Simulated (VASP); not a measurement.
# Mg3Be (Pmm2) in VASP: a series of runs

The runs below take Mg3Be through single point, with PBE.

All numbers are computed with VASP 6.6.1; they aren't measurements. Logs are shortened: lines on timing, memory, paths and dates and some standing lists are left out, and cuts for length are marked.

## 1. The cell of the first run

Symmetry: Pmm2, No. 25, orthorhombic system. Conventional cell: a = 3.212 Å, b = 4.892 Å, c = 5.277 Å, α = 90.00°, β = 90.00°, γ = 90.00°. Be (site symmetry mm2) has 10 Mg at 3.04 to 3.14 Å and 2 Be at 3.21 Å as nearest neighbours. Mg (site symmetry mm2) has 8 Mg at 2.97 to 3.21 Å and 4 Be at 3.04 to 3.14 Å as nearest neighbours. Around Mg (site symmetry mm2) lie 8 Mg at 2.97 to 3.21 Å and 4 Be at 3.06 Å. Mg (site symmetry mm2) is surrounded by 10 Mg at 2.98 to 3.21 Å and 2 Be at 3.08 Å.

The cell comes from a database or a generator and needn't be the stable form of this composition.

## 2. Single point, PBE (Ca replaced by Be, lengths x 0.920, strained and moved within the space group)

INCAR

```
PREC = Accurate
ENCUT = 520
EDIFF = 1E-7
ISMEAR = 0
SIGMA = 0.1
LREAL = False
LASPH = True
NELM = 100
ALGO = Normal
ISIF = 2
LWAVE = False
LCHARG = False
GGA = PE
NBANDS = 12
```

KPOINTS

```
regular mesh
0
Gamma
  6 4 4
```

POSCAR

```
Mg3Be
1.0
    3.2122745829      0.0000000000      0.0000000000
    0.0000000000      4.8916363306      0.0000000000
    0.0000000000      0.0000000000      5.2767345048
Be Mg
1 3
Direct
    0.0000000000      0.0000000000      0.1733990000
    0.5000000000      0.0000000000      0.6631320000
    0.5000000000      0.5000000000      0.3440110000
    0.0000000000      0.5000000000      0.8194570000
```

Potentials or basis: VASP PAW PBE potentials, release 64 (Be, Mg).

Command:

```
> cat potpaw_PBE.64/Be/POTCAR potpaw_PBE.64/Mg/POTCAR > POTCAR
> mpirun -np 1 vasp_std > vasp.out
```

OUTCAR:

```text
PREC = Accurate
   ENCUT = 520
   EDIFF = 1E-7
   ISMEAR = 0
   LREAL = False
   LASPH = True
   NELM = 100
   ISIF = 2
   GGA = PE

 ion  position               nearest neighbor table
   1  0.000  0.000  0.173-
   2  0.500  0.000  0.663-   3 2.97   3 2.97   4 3.04   4 3.04   4 3.04   4 3.04
   3  0.500  0.500  0.344-   2 2.97   2 2.97   4 2.98   4 2.98   4 3.20   4 3.20
   4  0.000  0.500  0.819-   3 2.98   3 2.98   2 3.04   2 3.04   2 3.04   2 3.04   3 3.20   3 3.20

  LATTYP: Found a simple orthorhombic cell.
 ALAT       =     3.2122745829
 B/A-ratio  =     1.5227952046
 C/A-ratio  =     1.6426785347

  Lattice vectors:

 A1 = (   3.2122745829,   0.0000000000,   0.0000000000)
 A2 = (   0.0000000000,   4.8916363306,   0.0000000000)
 A3 = (   0.0000000000,   0.0000000000,   5.2767345048)

Analysis of symmetry for initial positions (statically):
=====================================================================
 Subroutine PRICEL returns:
 Original cell was already a primitive cell.

 Routine SETGRP: Setting up the symmetry group for a
 simple orthorhombic supercell.

 Subroutine GETGRP returns: Found  4 space group operations
 (whereof  4 operations were pure point group operations)
 out of a pool of  8 trial point group operations.

The static configuration has the point symmetry C_2v.

Analysis of symmetry for dynamics (positions and initial velocities):
=====================================================================
 Subroutine PRICEL returns:
 Original cell was already a primitive cell.

 Routine SETGRP: Setting up the symmetry group for a
 simple orthorhombic supercell.

 Subroutine GETGRP returns: Found  4 space group operations
 (whereof  4 operations were pure point group operations)
 out of a pool of  8 trial point group operations.

The dynamic configuration has the point symmetry C_2v.

 Subroutine INISYM returns: Found  4 space group operations
 (whereof  4 operations are pure point group operations),
 and found     1 'primitive' translations

----------------------------------------------------------------------------------------

                                     Primitive cell

  volume of cell :      82.9148

  direct lattice vectors                    reciprocal lattice vectors
     3.212274583  0.000000000  0.000000000     0.311305891  0.000000000  0.000000000
     0.000000000  4.891636331  0.000000000     0.000000000  0.204430569  0.000000000
     0.000000000  0.000000000  5.276734505     0.000000000  0.000000000  0.189511145

  length of vectors
     3.212274583  4.891636331  5.276734505     0.311305891  0.204430569  0.189511145
[... 101 lines left out ...]
   EFERMI_NEDOS =   21; number of points for ismear=-14 and -15
   IALGO  =     38    algorithm
   IMIX   =      4    mixing-type and parameters
     AMIX     =   0.40;   BMIX     =  1.00
     AMIX_MAG =   1.60;   BMIX_MAG =  1.00
  volume/ion in A,a.u.               =      20.73       139.88
  Fermi-wavevector in a.u.,A,eV,Ry     =   0.750863  1.418926  7.670904  0.563796
  Thomas-Fermi vector in A             =   1.847712
   LORBIT       =      0    0 simple, 1 ext, 2 COOP (PROOUT), +10 PAW based schemes
   GGA     = PE    functional components
   LHFCALC =     F    Hartree Fock is set to
   AEXX    =    0.0000 exact exchange contribution
   IVDW    =     0    specifies the selected vdW correction
   LEPSILON=     F    determine dielectric tensor
   LRPA    =     F    only Hartree local field effects (RPA)
 non-spin polarized calculation
 Gauss-broadening in eV      SIGMA  =   0.10
  energy-cutoff  :      520.00
  volume of cell :       82.91
 maximum number of plane-waves:      2252
 NGX is ok and might be reduce to    24
   NGX = 11   NGY = 19   NGZ = 19

 number of electron       8.0000000 magnetization

 Free energy of the ion-electron system (eV)
  ---------------------------------------------------
  ext. energy  EPLUGINS =         0.00000000
  ---------------------------------------------------
  free energy    TOTEN  =        -6.88921406 eV

  energy without entropy =       -6.88339816  energy(sigma->0) =       -6.88630611

 E-fermi :   2.5038     XC(G=0):  -8.5587

 val. band max:        2.4449626832   @ k =   0.3333   0.0000   0.0000
 cond. band min:       2.5880449555   @ k =   0.3333   0.5000   0.0000
 fundamental gap:      0.1430822724
 Fermi energy:         2.5038320623

 k-point     1 :       0.0000    0.0000    0.0000
  band No.  band energies     occupation
      1      -4.5117      2.00000
      2       0.4642      2.00000
      3       0.5640      2.00000
      4       1.0072      2.00000
      5       2.0155      2.00000
      6       5.3323      0.00000
      7       6.2867      0.00000
      8       6.6791      0.00000
      9       7.1062      0.00000
     10       7.7735      0.00000
     11      10.6100      0.00000
     12      11.4770      0.00000
[... 331 lines left out ...]
 k-point    24 :       0.5000    0.5000    0.2500
  band No.  band energies     occupation
      1       0.4909      2.00000
      2       0.6986      2.00000
      3       0.7022      2.00000
      4       0.7971      2.00000
      5       2.6754      0.01527
      6       3.3518      0.00000
      7       3.5664      0.00000
      8       3.7015      0.00000
      9       7.1331      0.00000
     10       8.3602      0.00000
     11       8.5062      0.00000
     12       8.6657      0.00000

 [... further k-points ...]

------------------------ aborting loop because EDIFF is reached ----------------------------------------

  FORCE on cell =-STRESS in cart. coord.  units (eV):
  Direction    XX          YY          ZZ          XY          YZ          ZX
  --------------------------------------------------------------------------------------
  -------------------------------------------------------------------------------------
  Total       -2.0470659     -0.9848854     -1.7289229      0.0000000      0.0000000      0.0000000
  in kB      -39.5558148    -19.0311138    -33.4082815      0.0000000      0.0000000      0.0000000
  external PRESSURE =     -30.6650700 kB  Pullay stress =       0.0000000 kB

 VOLUME and BASIS-vectors are now :
 -----------------------------------------------------------------------------
  energy-cutoff  :      520.00
  volume of cell :       82.91
      direct lattice vectors                 reciprocal lattice vectors
     3.212274583  0.000000000  0.000000000     0.311305891  0.000000000  0.000000000
     0.000000000  4.891636331  0.000000000     0.000000000  0.204430569  0.000000000
     0.000000000  0.000000000  5.276734505     0.000000000  0.000000000  0.189511145

 POSITION                                       TOTAL-FORCE (eV/Angst)
 -----------------------------------------------------------------------------------
      0.00000      0.00000      0.91498         0.000000      0.000000     -0.078719
      1.60614      0.00000      3.49917         0.000000      0.000000      0.189531
      1.60614      2.44582      1.81525         0.000000      0.000000     -0.892859
      0.00000      2.44582      4.32406         0.000000      0.000000      0.782046
 -----------------------------------------------------------------------------------
    total drift:                                0.000000     -0.000000     -0.000012

  FREE ENERGIE OF THE ION-ELECTRON SYSTEM (eV)
  ---------------------------------------------------
  free  energy   TOTEN  =        -6.8892140649 eV

  energy  without entropy=       -6.8833981571  energy(sigma->0) =       -6.88630611
```

OSZICAR:

```text
N       E                     dE             d eps       ncg     rms          rms(c)
DAV:   1     0.213242811122E+01    0.21324E+01   -0.24743E+03   864   0.481E+02
DAV:   2    -0.670003892780E+01   -0.88325E+01   -0.84963E+01  1072   0.551E+01
DAV:   3    -0.699536258821E+01   -0.29532E+00   -0.29221E+00  1156   0.824E+00
DAV:   4    -0.699722891343E+01   -0.18663E-02   -0.18661E-02  1048   0.812E-01
DAV:   5    -0.699725022786E+01   -0.21314E-04   -0.21314E-04  1108   0.890E-02    0.158E+00
DAV:   6    -0.690930005445E+01    0.87950E-01   -0.19888E-01  1044   0.128E+00    0.910E-01
DAV:   7    -0.689292385840E+01    0.16376E-01   -0.38125E-02  1140   0.746E-01    0.414E-01
DAV:   8    -0.688936367743E+01    0.35602E-02   -0.55506E-03  1028   0.421E-01    0.557E-02
DAV:   9    -0.688921869654E+01    0.14498E-03   -0.46622E-04  1028   0.100E-01    0.134E-02
DAV:  10    -0.688921320009E+01    0.54964E-05   -0.20771E-05  1088   0.204E-02    0.406E-03
DAV:  11    -0.688921362068E+01   -0.42059E-06   -0.16401E-06  1060   0.536E-03    0.125E-03
DAV:  12    -0.688921403074E+01   -0.41006E-06   -0.87208E-08   648   0.186E-03    0.189E-04
DAV:  13    -0.688921406488E+01   -0.34139E-07   -0.10844E-08   572   0.516E-04
   1 F= -.68892141E+01 E0= -.68863061E+01  d E =-.581591E-02
```

It took 19 s on 1 thread of Intel Xeon Platinum 8488C (Sapphire Rapids), shared host; peak memory 0.19 GiB.

Results:

| Property | Result |
| --- | --- |
| Free energy | -6.8892 eV |
| Pressure | -3.1 GPa |
| Largest force | 0.893 eV/Å |
| Band gap on the k mesh | none (metal or under the smearing width) |

Forces on the atoms (eV/Å):
```
Be   0.000  0.000 -0.079
Mg   0.000  0.000  0.190
Mg   0.000  0.000 -0.893
Mg   0.000  0.000  0.782
```

Levels at points of the mesh, in eV from the Fermi level:
| k point | band 1 | band 2 | band 3 | band 4 | band 5 | band 6 | band 7 | band 8 |
| --- | --- | --- | --- | --- | --- | --- | --- | --- |
| (0.00, 0.00, 0.00) | -7.02 | -2.04 | -1.94 | -1.50 | -0.49 | 2.83 | 3.78 | 4.18 |
| (0.50, 0.00, 0.00) | -3.59 | -3.50 | 0.70 | 0.81 | 1.31 | 1.41 | 1.94 | 2.27 |
| (0.00, 0.50, 0.00) | -5.53 | -5.48 | -1.01 | -0.84 | -0.18 | 0.30 | 5.40 | 5.74 |
| (0.50, 0.50, 0.00) | -2.29 | -2.10 | -2.09 | -1.98 | 1.55 | 2.32 | 2.81 | 2.84 |
| (0.00, 0.00, 0.50) | -5.88 | -5.55 | -0.46 | -0.07 | 0.26 | 0.70 | 4.16 | 4.77 |
| (0.50, 0.00, 0.50) | -2.49 | -2.32 | -2.29 | -2.14 | 1.98 | 2.97 | 3.25 | 3.40 |
| (0.00, 0.50, 0.50) | -4.40 | -4.35 | -4.15 | -4.01 | 4.25 | 5.21 | 5.98 | 5.99 |
| (0.50, 0.50, 0.50) | -1.29 | -1.25 | -1.25 | -1.19 | -1.11 | -0.35 | -0.07 | 0.14 |

## 3. Single point, PBE (Ca replaced by Be, lengths x 0.920, strained and moved within the space group)

INCAR

```
PREC     = Accurate       # precision mode
ENCUT    = 520            # plane-wave cutoff, eV
EDIFF    = 1E-6           # SCF threshold, eV
ISMEAR   = 0              # smearing method
SIGMA    = 0.1            # smearing width, eV
LREAL    = F              # projectors in reciprocal space
LASPH    = T              # aspherical terms in the spheres
NELM     = 100            # most SCF steps
ALGO     = Normal         # electronic algorithm
ISIF     = 2              # what is computed and relaxed
LWAVE    = F              # write WAVECAR
LCHARG   = T              # write CHGCAR
GGA      = PE             # functional
LELF     = T              # ELF
LVHAR    = T            
NBANDS   = 12             # bands
```

KPOINTS

```
Automatic mesh
0
Gamma
  14 10 8
```

POSCAR is that of step 2.

Potentials or basis: VASP PAW PBE potentials, release 64 (Be, Mg).

Command:

```
> cat potpaw_PBE.64/Be/POTCAR potpaw_PBE.64/Mg/POTCAR > POTCAR
> mpirun -np 1 vasp_std > vasp.out
```

OUTCAR:

```text
PREC = Accurate
   ENCUT = 520
   EDIFF = 1E-6
   ISMEAR = 0
   LREAL = F
   LASPH = T
   NELM = 100
   ISIF = 2
   GGA = PE

 ion  position               nearest neighbor table
   1  0.000  0.000  0.173-
   2  0.500  0.000  0.663-   3 2.97   3 2.97   4 3.04   4 3.04   4 3.04   4 3.04
   3  0.500  0.500  0.344-   2 2.97   2 2.97   4 2.98   4 2.98   4 3.20   4 3.20
   4  0.000  0.500  0.819-   3 2.98   3 2.98   2 3.04   2 3.04   2 3.04   2 3.04   3 3.20   3 3.20

[... 563 lines left out ...]
  Direction    XX          YY          ZZ          XY          YZ          ZX
  --------------------------------------------------------------------------------------
  -------------------------------------------------------------------------------------
  Total       -1.8684039     -1.4524017     -1.6162338      0.0000000      0.0000000      0.0000000
  in kB      -36.1034984    -28.0650137    -31.2307698      0.0000000      0.0000000      0.0000000
  external PRESSURE =     -31.7997606 kB  Pullay stress =       0.0000000 kB

 VOLUME and BASIS-vectors are now :
 -----------------------------------------------------------------------------
  energy-cutoff  :      520.00
  volume of cell :       82.91
      direct lattice vectors                 reciprocal lattice vectors
     3.212274583  0.000000000  0.000000000     0.311305891  0.000000000  0.000000000
     0.000000000  4.891636331  0.000000000     0.000000000  0.204430569  0.000000000
     0.000000000  0.000000000  5.276734505     0.000000000  0.000000000  0.189511145

 POSITION                                       TOTAL-FORCE (eV/Angst)
 -----------------------------------------------------------------------------------
      0.00000      0.00000      0.91498         0.000000      0.000000     -0.096412
      1.60614      0.00000      3.49917         0.000000      0.000000      0.196524
      1.60614      2.44582      1.81525         0.000000      0.000000     -0.899122
      0.00000      2.44582      4.32406         0.000000      0.000000      0.799010
 -----------------------------------------------------------------------------------
    total drift:                                0.000000     -0.000000     -0.000046

  FREE ENERGIE OF THE ION-ELECTRON SYSTEM (eV)
  ---------------------------------------------------
  free  energy   TOTEN  =        -6.8994605465 eV

  energy  without entropy=       -6.8903932464  energy(sigma->0) =       -6.89492690
```

stdout:

```text
POSCAR found type information on POSCAR BeMg
 POSCAR found :  2 types and       4 ions
 scaLAPACK will be used
 LDA part: xc-table for (Slater+PW92), standard interpolation
 POSCAR, INCAR and KPOINTS ok, starting setup
 FFT: planning ... GRIDC
 FFT: planning ... GRID_SOFT
 FFT: planning ... GRID
 WAVECAR not read
 entering main loop
```

Wall time 97 s (1 thread of Intel Xeon Platinum 8488C (Sapphire Rapids), shared host); peak memory 0.36 GiB.

What came out:

| Item | Value |
| --- | --- |
| Free energy | -6.8995 eV |
| Pressure | -3.2 GPa |
| Largest force | 0.899 eV/Å |
| Band gap on the k mesh | none (metal or under the smearing width) |

Forces in eV/Å, atoms in the order of the input:
```
Be   0.000  0.000 -0.096
Mg   0.000  0.000  0.197
Mg   0.000  0.000 -0.899
Mg   0.000  0.000  0.799
```
